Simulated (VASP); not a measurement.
# Al16HNO23 (a cell with a defect) in VASP: electric field gradients with PBE

Aim: the electric field gradients of Al16HNO23 (a cell with a defect) with PBE.

All numbers are computed with VASP 6.6.1; they aren't measurements. Logs are shortened: lines on timing, memory, paths and dates and some standing lists are left out, and cuts for length are marked.

## Step 1: The cell of the first run

The cell holds a defect, 41 atoms: a = 5.181 Å, b = 10.361 Å, c = 10.361 Å, α = 55.29°, β = 55.29°, γ = 55.29°.

## Step 2: Electric field gradients, PBE, collinear spin

INCAR reads:

```
SYSTEM = Al16HNO23
ALGO     = Normal         ! electronic algorithm
EDIFF    = 1E-8           ! SCF threshold, eV
ENCUT    = 520            ! plane-wave cutoff, eV
GGA      = PE             ! functional
ISIF     = 2              ! what is computed and relaxed
ISMEAR   = 0              ! smearing method
ISPIN    = 2              ! spin polarisation
LASPH    = .TRUE.         ! aspherical terms in the spheres
LCHARG   = .FALSE.        ! write CHGCAR
LEFG     = .TRUE.       
LORBIT   = 11             ! projections on sites
LREAL    = Auto         
LWAVE    = .FALSE.        ! write WAVECAR
MAGMOM   = 0 0 0 0 0 0 0 0 0 0 0 0 0 0 0 0 0.01 0.01 0 0 0.05 0 0 0.04 0.02 0.09 0 0.01 0 0 0.01 0.04 0 0.02 0.1 0 0.01 0.01 0.02 0.15 0 ! initial moments
NBANDS   = 126            ! bands
NELECT   = 191.0        
NELM     = 150            ! most SCF steps
NUPDOWN  = 1.0            ! fixed moment
PREC     = Accurate       ! precision mode
SIGMA    = 0.01           ! smearing width, eV
```

KPOINTS reads:

```
Automatic mesh
0
Gamma
  1 1 1
  0.25 0.25 0.25
```

POSCAR reads:

```
Al16HNO23
1.0
    2.4039417622      1.3879164235      4.3742070937
   -4.8078835245      2.7758328471      8.7484141875
    0.0000000000     -5.5516656942      8.7484141875
Al O N H
16 23 1 1
Direct
    0.6423140878      0.3281731713      0.3233312509
    0.8606214934      0.4314450109      0.4137708154
    0.1503754463      0.0758064758      0.0761097348
    0.3478900583      0.1782774737      0.1803711244
    0.6579669573      0.3216613771      0.8395816238
    0.8560985461      0.4297620009      0.9310648908
    0.1429779563      0.0772495726      0.5754525601
    0.3485400608      0.1760765031      0.6768103300
    0.6444028667      0.8269127875      0.3241982175
    0.8473350204      0.9325256536      0.4251060607
    0.1485508986      0.5793737247      0.0723582354
    0.3504339672      0.6814572958      0.1746604818
    0.6449665967      0.8296696164      0.8253822158
    0.8498654613      0.9298242871      0.9279593355
    0.1302651581      0.5855008495      0.5653027322
    0.3422437985      0.6830848067      0.6811826325
    0.4393494532      0.0312087200      0.3776630702
    0.9417703959      0.1283639873      0.2808496074
    0.0545949456      0.3798223288      0.2209302787
    0.7503910099      0.2251656642      0.0331823057
    0.2465071185      0.2807189090      0.4721723257
    0.5537418570      0.4767044272      0.1256912066
    0.4417704973      0.0329280684      0.8755923659
    0.9445670259      0.1276544034      0.7808842964
    0.0618218078      0.3778030294      0.7227569683
    0.7446902740      0.2250323181      0.5290026553
    0.2520649653      0.2806192751      0.9762070475
    0.4389483744      0.5319607973      0.3736381827
    0.9413416198      0.6299079795      0.2766066318
    0.0526802243      0.8783288930      0.2244243211
    0.7503176788      0.7258590829      0.0267447640
    0.2478979476      0.7776931651      0.4744915638
    0.5542399690      0.9751422576      0.1266588914
    0.4496261735      0.5330059726      0.8752859937
    0.9567510572      0.6247556694      0.7756209181
    0.0505495371      0.8802210551      0.7232025856
    0.7374194922      0.7249238187      0.5290938126
    0.2509289275      0.7819769976      0.9712811850
    0.5551962093      0.9737053318      0.6261385304
    0.5673687382      0.4536457383      0.6340461269
    0.4440323269      0.3732055035      0.6895871236
```

Potentials or basis: VASP PAW PBE potentials, release 64 (Al, O, N, H).

Started as:

```bash
> cat potpaw_PBE.64/Al/POTCAR potpaw_PBE.64/O/POTCAR potpaw_PBE.64/N/POTCAR potpaw_PBE.64/H/POTCAR > POTCAR
> mpirun -np 1 vasp_std > vasp.out
```

OUTCAR:

```text
SYSTEM = Al16HNO23
   EDIFF = 1E-8
   ENCUT = 520
   GGA = PE
   ISIF = 2
   ISMEAR = 0
   ISPIN = 2
   LASPH = .TRUE.
   LORBIT = 11
   LREAL = Auto
   NELECT = 191.0
   NELM = 150
   NUPDOWN = 1.0
   PREC = Accurate

 ion  position               nearest neighbor table
   1  0.642  0.328  0.323-  22 1.86  18 1.87  21 1.87  28 1.98  26 2.00  19 2.01   2 2.65   4 2.82
                            12 2.83   8 2.83   6 3.19   2 3.21  10 3.23
   2  0.861  0.431  0.414-  29 1.84  21 1.88  19 1.90  40 1.95  28 2.00  26 2.02   1 2.65  11 2.74
                             7 2.84  15 2.92   1 3.21   9 3.25
   3  0.150  0.076  0.076-  20 1.87  23 1.87  30 1.88  33 1.97  18 2.00  27 2.00   4 2.67  10 2.80
                            14 2.80   6 2.83  12 3.23   8 3.28   4 3.28
   4  0.348  0.178  0.180-  17 1.86  19 1.87  20 1.90  27 1.97  18 1.98  33 1.99   3 2.67   5 2.75
                             9 2.81   1 2.82   7 3.23  11 3.27   3 3.28
   5  0.658  0.322  0.840-  20 1.88  27 1.88  24 1.89  40 1.93  34 1.97  25 1.97  41 2.07   6 2.61
                             4 2.75   8 2.79  16 2.91  14 3.24   6 3.29
   6  0.856  0.430  0.931-  22 1.85  27 1.86  35 1.87  20 2.01  34 2.01  25 2.03   5 2.61  11 2.83
                             3 2.83  15 2.92   1 3.19  13 3.26   5 3.29
   7  0.143  0.077  0.575-  36 1.86  17 1.87  26 1.88  21 1.99  39 2.00  24 2.01   8 2.65  10 2.82
                            14 2.82   2 2.84  16 3.22   4 3.23   8 3.25
   8  0.349  0.176  0.677-  23 1.87  26 1.88  25 1.90  24 1.95  39 1.97  21 1.99   7 2.65  13 2.78
                             5 2.79   1 2.83   7 3.25   3 3.28  15 3.32
   9  0.644  0.827  0.324-  33 1.86  29 1.87  32 1.88  37 1.97  30 2.00  17 2.01  10 2.69   4 2.81
                            12 2.82  16 2.85  14 3.23   2 3.25  10 3.25
  10  0.847  0.933  0.425-  18 1.85  39 1.87  32 1.90  30 1.98  17 1.98  37 2.04   9 2.69  15 2.77
                             3 2.80   7 2.82   1 3.23   9 3.25  13 3.27
  11  0.149  0.579  0.072-  34 1.86  31 1.87  19 1.88  38 1.98  29 1.98  22 1.99  12 2.67   2 2.74
                            14 2.81   6 2.83  16 3.20  12 3.26   4 3.27
  12  0.350  0.681  0.175-  28 1.87  30 1.87  31 1.88  38 1.98  22 1.99  29 2.00  11 2.67  13 2.80
                             9 2.82   1 2.83  15 3.18   3 3.23  11 3.26
  13  0.645  0.830  0.825-  38 1.87  39 1.87  35 1.94  31 1.97  36 1.97  23 1.98  14 2.67   8 2.78
                            16 2.79  12 2.80  14 3.25   6 3.26  10 3.27
  14  0.850  0.930  0.928-  33 1.87  24 1.87  38 1.88  31 1.99  36 1.99  23 1.99  13 2.67   3 2.80
                            11 2.81   7 2.82   9 3.23   5 3.24  13 3.25
  15  0.130  0.586  0.565-  37 1.81  28 1.85  25 1.91  32 1.95  35 2.02  41 2.06  40 2.17  10 2.77
                            16 2.80   6 2.92   2 2.92  12 3.18  16 3.20   8 3.32
  16  0.342  0.683  0.681-  36 1.84  37 1.85  34 1.87  35 1.95  32 2.01  40 2.18  13 2.79  15 2.80
                             9 2.85   5 2.91  11 3.20  15 3.20   7 3.22
  17  0.439  0.031  0.378-   4 1.86   7 1.87  10 1.98   9 2.01
  18  0.942  0.128  0.281-  10 1.85   1 1.87   4 1.98   3 2.00
  19  0.055  0.380  0.221-   4 1.87  11 1.88   2 1.90   1 2.01
  20  0.750  0.225  0.033-   3 1.87   5 1.88   4 1.90   6 2.01
  21  0.247  0.281  0.472-   1 1.87   2 1.88   7 1.99   8 1.99
  22  0.554  0.477  0.126-   6 1.85   1 1.86  12 1.99  11 1.99
[... 15 lines left out ...]
  38  0.251  0.782  0.971-  13 1.87  14 1.88  11 1.98  12 1.98
  39  0.555  0.974  0.626-  10 1.87  13 1.87   8 1.97   7 2.00
  40  0.567  0.454  0.634-  41 1.04   5 1.93   2 1.95  15 2.17  16 2.18
  41  0.444  0.373  0.690-  40 1.04  15 2.06   5 2.07

  LATTYP: Found a base centered monoclinic cell.
 ALAT       =    14.1357249094
 B/A-ratio  =     0.6802457681
 C/A-ratio  =     0.3664920514
 COS(beta)  =    -0.1016821369

  Lattice vectors:

 A1 = (   7.2118252867,  -1.3879164236,  -4.3742070938)
 A2 = (   2.4039417622,   6.9395821177,  -4.3742070938)
 A3 = (   2.4039417622,   1.3879164235,   4.3742070937)

Analysis of symmetry for initial positions (statically):
=====================================================================
 Subroutine PRICEL returns:
 Original cell was already a primitive cell.

 Routine SETGRP: Setting up the symmetry group for a
 base centered monoclinic supercell.

 Subroutine GETGRP returns: Found  1 space group operations
 (whereof  1 operations were pure point group operations)
 out of a pool of  4 trial point group operations.

The static configuration has the point symmetry C_1 .

[... 241 lines left out ...]
      2     -12.0309      1.00000
      3     -12.0223      1.00000
      4     -11.9563      1.00000
      5     -11.9170      1.00000
      6     -11.8894      1.00000
[... 99 lines left out ...]
    106      15.5469      0.00000
    107      15.6553      0.00000
 Fermi energy:         5.8651534539

 spin component 2

 k-point     1 :       0.2500    0.2500    0.2500
  band No.  band energies     occupation
      1     -12.9521      1.00000
      2     -12.0076      1.00000
      3     -11.9682      1.00000
      4     -11.9249      1.00000
      5     -11.9034      1.00000
      6     -11.8516      1.00000
[... 99 lines left out ...]
    106      15.5804      0.00000
    107      15.6809      0.00000
 [bands above 107 left out]

------------------------ aborting loop because EDIFF is reached ----------------------------------------

  FORCE on cell =-STRESS in cart. coord.  units (eV):
  Direction    XX          YY          ZZ          XY          YZ          ZX
  --------------------------------------------------------------------------------------
  -------------------------------------------------------------------------------------
  Total       -7.7891847     -5.3305552     -3.6468942     -0.9257311     -2.6061198      1.6712895
  in kB      -35.6290914    -24.3828905    -16.6815310     -4.2344559    -11.9208472      7.6447701
  external PRESSURE =     -25.5645043 kB  Pullay stress =       0.0000000 kB

 VOLUME and BASIS-vectors are now :
 -----------------------------------------------------------------------------
  energy-cutoff  :      520.00
  volume of cell :      350.27
      direct lattice vectors                 reciprocal lattice vectors
     2.403941762  1.387916424  4.374207094     0.207991728  0.120084080  0.076204287
    -4.807883525  2.775832847  8.748414187    -0.103995864  0.060042040  0.038102144
     0.000000000 -5.551665694  8.748414187    -0.000000000 -0.120084080  0.038102144

 POSITION                                       TOTAL-FORCE (eV/Angst)
 -----------------------------------------------------------------------------------
     -0.03373      0.00741      8.50925         0.005191     -0.001399     -0.008984
     -0.00545      0.09497     11.15883        -0.006073     -0.011520      0.015740
     -0.00297     -0.00340      1.98680         0.001083     -0.002029     -0.006348
     -0.02083     -0.02365      4.65935         0.000729     -0.001609      0.013388
      0.03520     -2.85500     13.03712        -0.005130      0.007266     -0.005679
     -0.00823     -2.78782     15.64983        -0.006959     -0.002071      0.003198
[... 33 lines left out ...]
     -0.81715     -1.47331     11.99737         0.002464      0.014405     -0.000063
     -0.72690     -2.17612     11.24004        -0.002036     -0.009043     -0.012897
 -----------------------------------------------------------------------------------
    total drift:                               -0.004630      0.011332      0.016803

  FREE ENERGIE OF THE ION-ELECTRON SYSTEM (eV)
  ---------------------------------------------------
  free  energy   TOTEN  =      -308.3401382366 eV

  energy  without entropy=     -308.3401382366  energy(sigma->0) =     -308.34013824

 Electric field gradients (V/A^2)
---------------------------------------------------------------------
 ion       V_xx      V_yy      V_zz      V_xy      V_xz      V_yz
---------------------------------------------------------------------
   1      -4.800    -3.236     8.036     1.940     1.493     0.838
   2       3.692    -9.340     5.647    -0.236     3.116     6.178
   3      -3.593    -2.467     6.060    -0.303    -1.425     0.267
   4      -2.598    -2.809     5.407     3.427    -0.930     2.868
   5       4.560    -4.292    -0.268     4.300    -5.414    10.884
   6      -4.624    -4.990     9.614    -1.850    -0.762     0.423
[... 33 lines left out ...]
  40      58.392   -26.451   -31.941    19.919   -19.697    28.767
  41     -13.199     4.808     8.391    -3.609    -2.385    21.585
---------------------------------------------------------------------

 Electric field gradients after diagonalization (V/A^2)
 (convention: |V_zz| > |V_xx| > |V_yy|)
----------------------------------------------------------------------
 ion       V_xx      V_yy      V_zz     asymmetry (V_yy - V_xx)/ V_zz
----------------------------------------------------------------------
   1      -6.153    -2.153     8.305       0.482
   2       9.330     2.337   -11.667       0.599
   3      -3.849    -2.428     6.277       0.227
   4       6.311     0.435    -6.747       0.871
   5       9.474     6.153   -15.627       0.213
   6      -6.668    -3.006     9.674       0.379
[... 33 lines left out ...]
  40     -64.464    -0.330    64.794       0.990
  41     -15.601   -13.079    28.680       0.088
----------------------------------------------------------------------

           NMR quadrupolar parameters

 Cq : quadrupolar parameter    Cq=e*Q*V_zz/h
 eta: asymmetry parameters     (V_yy - V_xx)/ V_zz
 Q  : nuclear electric quadrupole moment in mb (millibarn)
----------------------------------------------------------------------
 ion       Cq(MHz)       eta       Q (mb)
----------------------------------------------------------------------
   1       0.020       0.482       1.000
   2      -0.028       0.599       1.000
   3       0.015       0.227       1.000
   4      -0.016       0.871       1.000
   5      -0.038       0.213       1.000
   6       0.023       0.379       1.000
[... 33 lines left out ...]
  40       0.157       0.990       1.000
  41       0.069       0.088       1.000
----------------------------------------------------------------------

 total charge

# of ion       s       p       d       tot
------------------------------------------
    1        0.305   0.385   0.000   0.689
    2        0.314   0.397   0.000   0.711
    3        0.304   0.383   0.000   0.687
    4        0.304   0.385   0.000   0.689
    5        0.314   0.408   0.000   0.722
    6        0.306   0.385   0.000   0.691
[... 33 lines left out ...]
   40        1.260   2.583   0.000   3.843
   41        0.618   0.100   0.000   0.719
--------------------------------------------------
tot         42.351  92.100   0.000 134.450

 magnetization (x)

# of ion       s       p       d       tot
------------------------------------------
    1       -0.000  -0.000   0.000  -0.000
    2       -0.001   0.003   0.000   0.002
    3       -0.000   0.000   0.000   0.000
    4        0.000  -0.000   0.000  -0.000
    5       -0.001  -0.001   0.000  -0.002
    6       -0.000  -0.001   0.000  -0.001
[... 33 lines left out ...]
   40        0.010   0.354   0.000   0.365
   41       -0.006   0.004   0.000  -0.003
--------------------------------------------------
tot          0.005   0.773   0.000   0.778
```

Wall time 12 min (1 thread of Intel Xeon 8259CL, shared host); peak memory 0.79 GiB.

What came out:

```
Free energy                                           : -308.3401 eV
Largest force                                         : 0.020 eV/Å
Net moment                                            : 1.00 μB per cell
Site moments                                          : Al -0.00, +0.00 (each value once); O +0.01, +0.00, +0.05, +0.04, +0.02, +0.08, +0.03, +0.09 (each value once); N +0.36; H -0.00 μB
Largest electric field gradient by atom               : Al +8.3, -11.7, +6.3, -6.7, -15.6, +9.7, +7.0, -3.9, +7.2, +7.1, +6.5, +6.7, +10.6, +5.9, +9.4, +11.7; O -37.6, -40.4, -39.3, -40.2, -29.7, -36.1, -39.8, -35.4, -34.2, -22.1, -39.2, -34.4, -39.5, -35.1, -40.5, -37.3, -38.6, -44.1, -37.2, -36.4, -40.6 (each value once); N +64.8; H +28.7 V/Å²
Valence electrons inside the program's atomic spheres : Al 0.69, 0.71, 0.72, 0.68, 0.70 (each value once); O 5.17, 5.18, 5.15, 5.16, 5.14 (each value once); N 3.84; H 0.72
```

Forces in eV/Å, atoms in the order of the input:
```
Al   0.005 -0.001 -0.009
Al  -0.006 -0.012  0.016
Al   0.001 -0.002 -0.006
Al   0.001 -0.002  0.013
Al  -0.005  0.007 -0.006
Al  -0.007 -0.002  0.003
Al  -0.001 -0.004 -0.016
Al   0.005  0.006  0.009
Al  -0.001 -0.004 -0.003
Al   0.000  0.000 -0.001
Al  -0.004  0.003 -0.008
Al  -0.004  0.006  0.006
Al   0.006  0.000 -0.012
Al   0.006  0.001  0.008
Al  -0.006 -0.003 -0.004
Al   0.009  0.007  0.006
O    0.002 -0.001  0.001
O   -0.007  0.002  0.000
O    0.009  0.005  0.000
O    0.008 -0.004  0.002
O   -0.004  0.003  0.000
O    0.000  0.000  0.001
O   -0.005 -0.002  0.002
O   -0.009 -0.005 -0.002
O    0.006  0.007  0.010
O   -0.001 -0.002 -0.001
O   -0.005  0.007 -0.005
O    0.004 -0.009  0.002
O   -0.006 -0.002  0.003
O    0.006  0.000  0.002
O    0.006 -0.006  0.000
O    0.001  0.002  0.003
O   -0.004  0.003  0.001
O    0.003 -0.002 -0.002
O   -0.007 -0.002 -0.001
O    0.001  0.002  0.004
O    0.003 -0.002 -0.001
O    0.000  0.000  0.001
O    0.000  0.002 -0.004
N    0.002  0.014  0.000
H   -0.002 -0.009 -0.013
```

Electric field gradients, principal values (V/Å²):
| atom | least | middle | greatest (by size) |
| --- | --- | --- | --- |
| 1 Al | -2.153 | -6.153 | 8.305 |
| 2 Al | 2.337 | 9.330 | -11.667 |
| 3 Al | -2.428 | -3.849 | 6.277 |
| 4 Al | 0.435 | 6.311 | -6.747 |
| 5 Al | 6.153 | 9.474 | -15.627 |
| 6 Al | -3.006 | -6.668 | 9.674 |
| 7 Al | -1.681 | -5.269 | 6.950 |
| 8 Al | 0.341 | 3.554 | -3.895 |
| 9 Al | -1.000 | -6.216 | 7.217 |
| 10 Al | -1.044 | -6.067 | 7.111 |
| 11 Al | -1.660 | -4.854 | 6.514 |
| 12 Al | -2.598 | -4.124 | 6.722 |
| 13 Al | -2.669 | -7.972 | 10.641 |
| 14 Al | -2.327 | -3.557 | 5.883 |
| 15 Al | -0.522 | -8.893 | 9.415 |
| 16 Al | -2.339 | -9.359 | 11.698 |
| 17 O | 10.550 | 27.043 | -37.593 |
| 18 O | 8.731 | 31.666 | -40.397 |
| 19 O | 9.479 | 29.855 | -39.334 |
| 20 O | 10.143 | 30.078 | -40.222 |
| 21 O | 8.412 | 21.243 | -29.656 |
| 22 O | 11.108 | 24.947 | -36.055 |
| 23 O | 8.912 | 30.922 | -39.835 |
| 24 O | 8.261 | 27.130 | -35.391 |
| 25 O | 12.048 | 22.128 | -34.176 |
| 26 O | 3.048 | 19.033 | -22.080 |
| 27 O | 5.121 | 34.064 | -39.184 |
| 28 O | 12.573 | 21.847 | -34.420 |
| 29 O | 9.871 | 29.612 | -39.482 |
| 30 O | 10.952 | 29.200 | -40.152 |
| 31 O | 5.100 | 29.964 | -35.064 |
| 32 O | 14.483 | 26.047 | -40.530 |
| 33 O | 7.983 | 29.280 | -37.263 |
| 34 O | 15.586 | 22.998 | -38.584 |
| 35 O | 6.381 | 37.761 | -44.142 |
| 36 O | 6.930 | 30.266 | -37.196 |
| 37 O | 7.244 | 29.129 | -36.373 |
| 38 O | 5.115 | 29.955 | -35.070 |
| 39 O | 14.804 | 25.774 | -40.578 |
| 40 N | -0.330 | -64.464 | 64.794 |
| 41 H | -13.079 | -15.601 | 28.680 |

Caveat: the k points lie up to 1.22 Å⁻¹ apart; the cell carries a net charge on a neutralising background, which shifts energy and pressure; the cell is charged against a uniform background, so pressure and absolute levels hang on convention; without QUAD_EFG the Cq values of the log hold for a quadrupole moment of 1 mb, not for the nuclei; the total moment is fixed, so each spin has its own Fermi level.
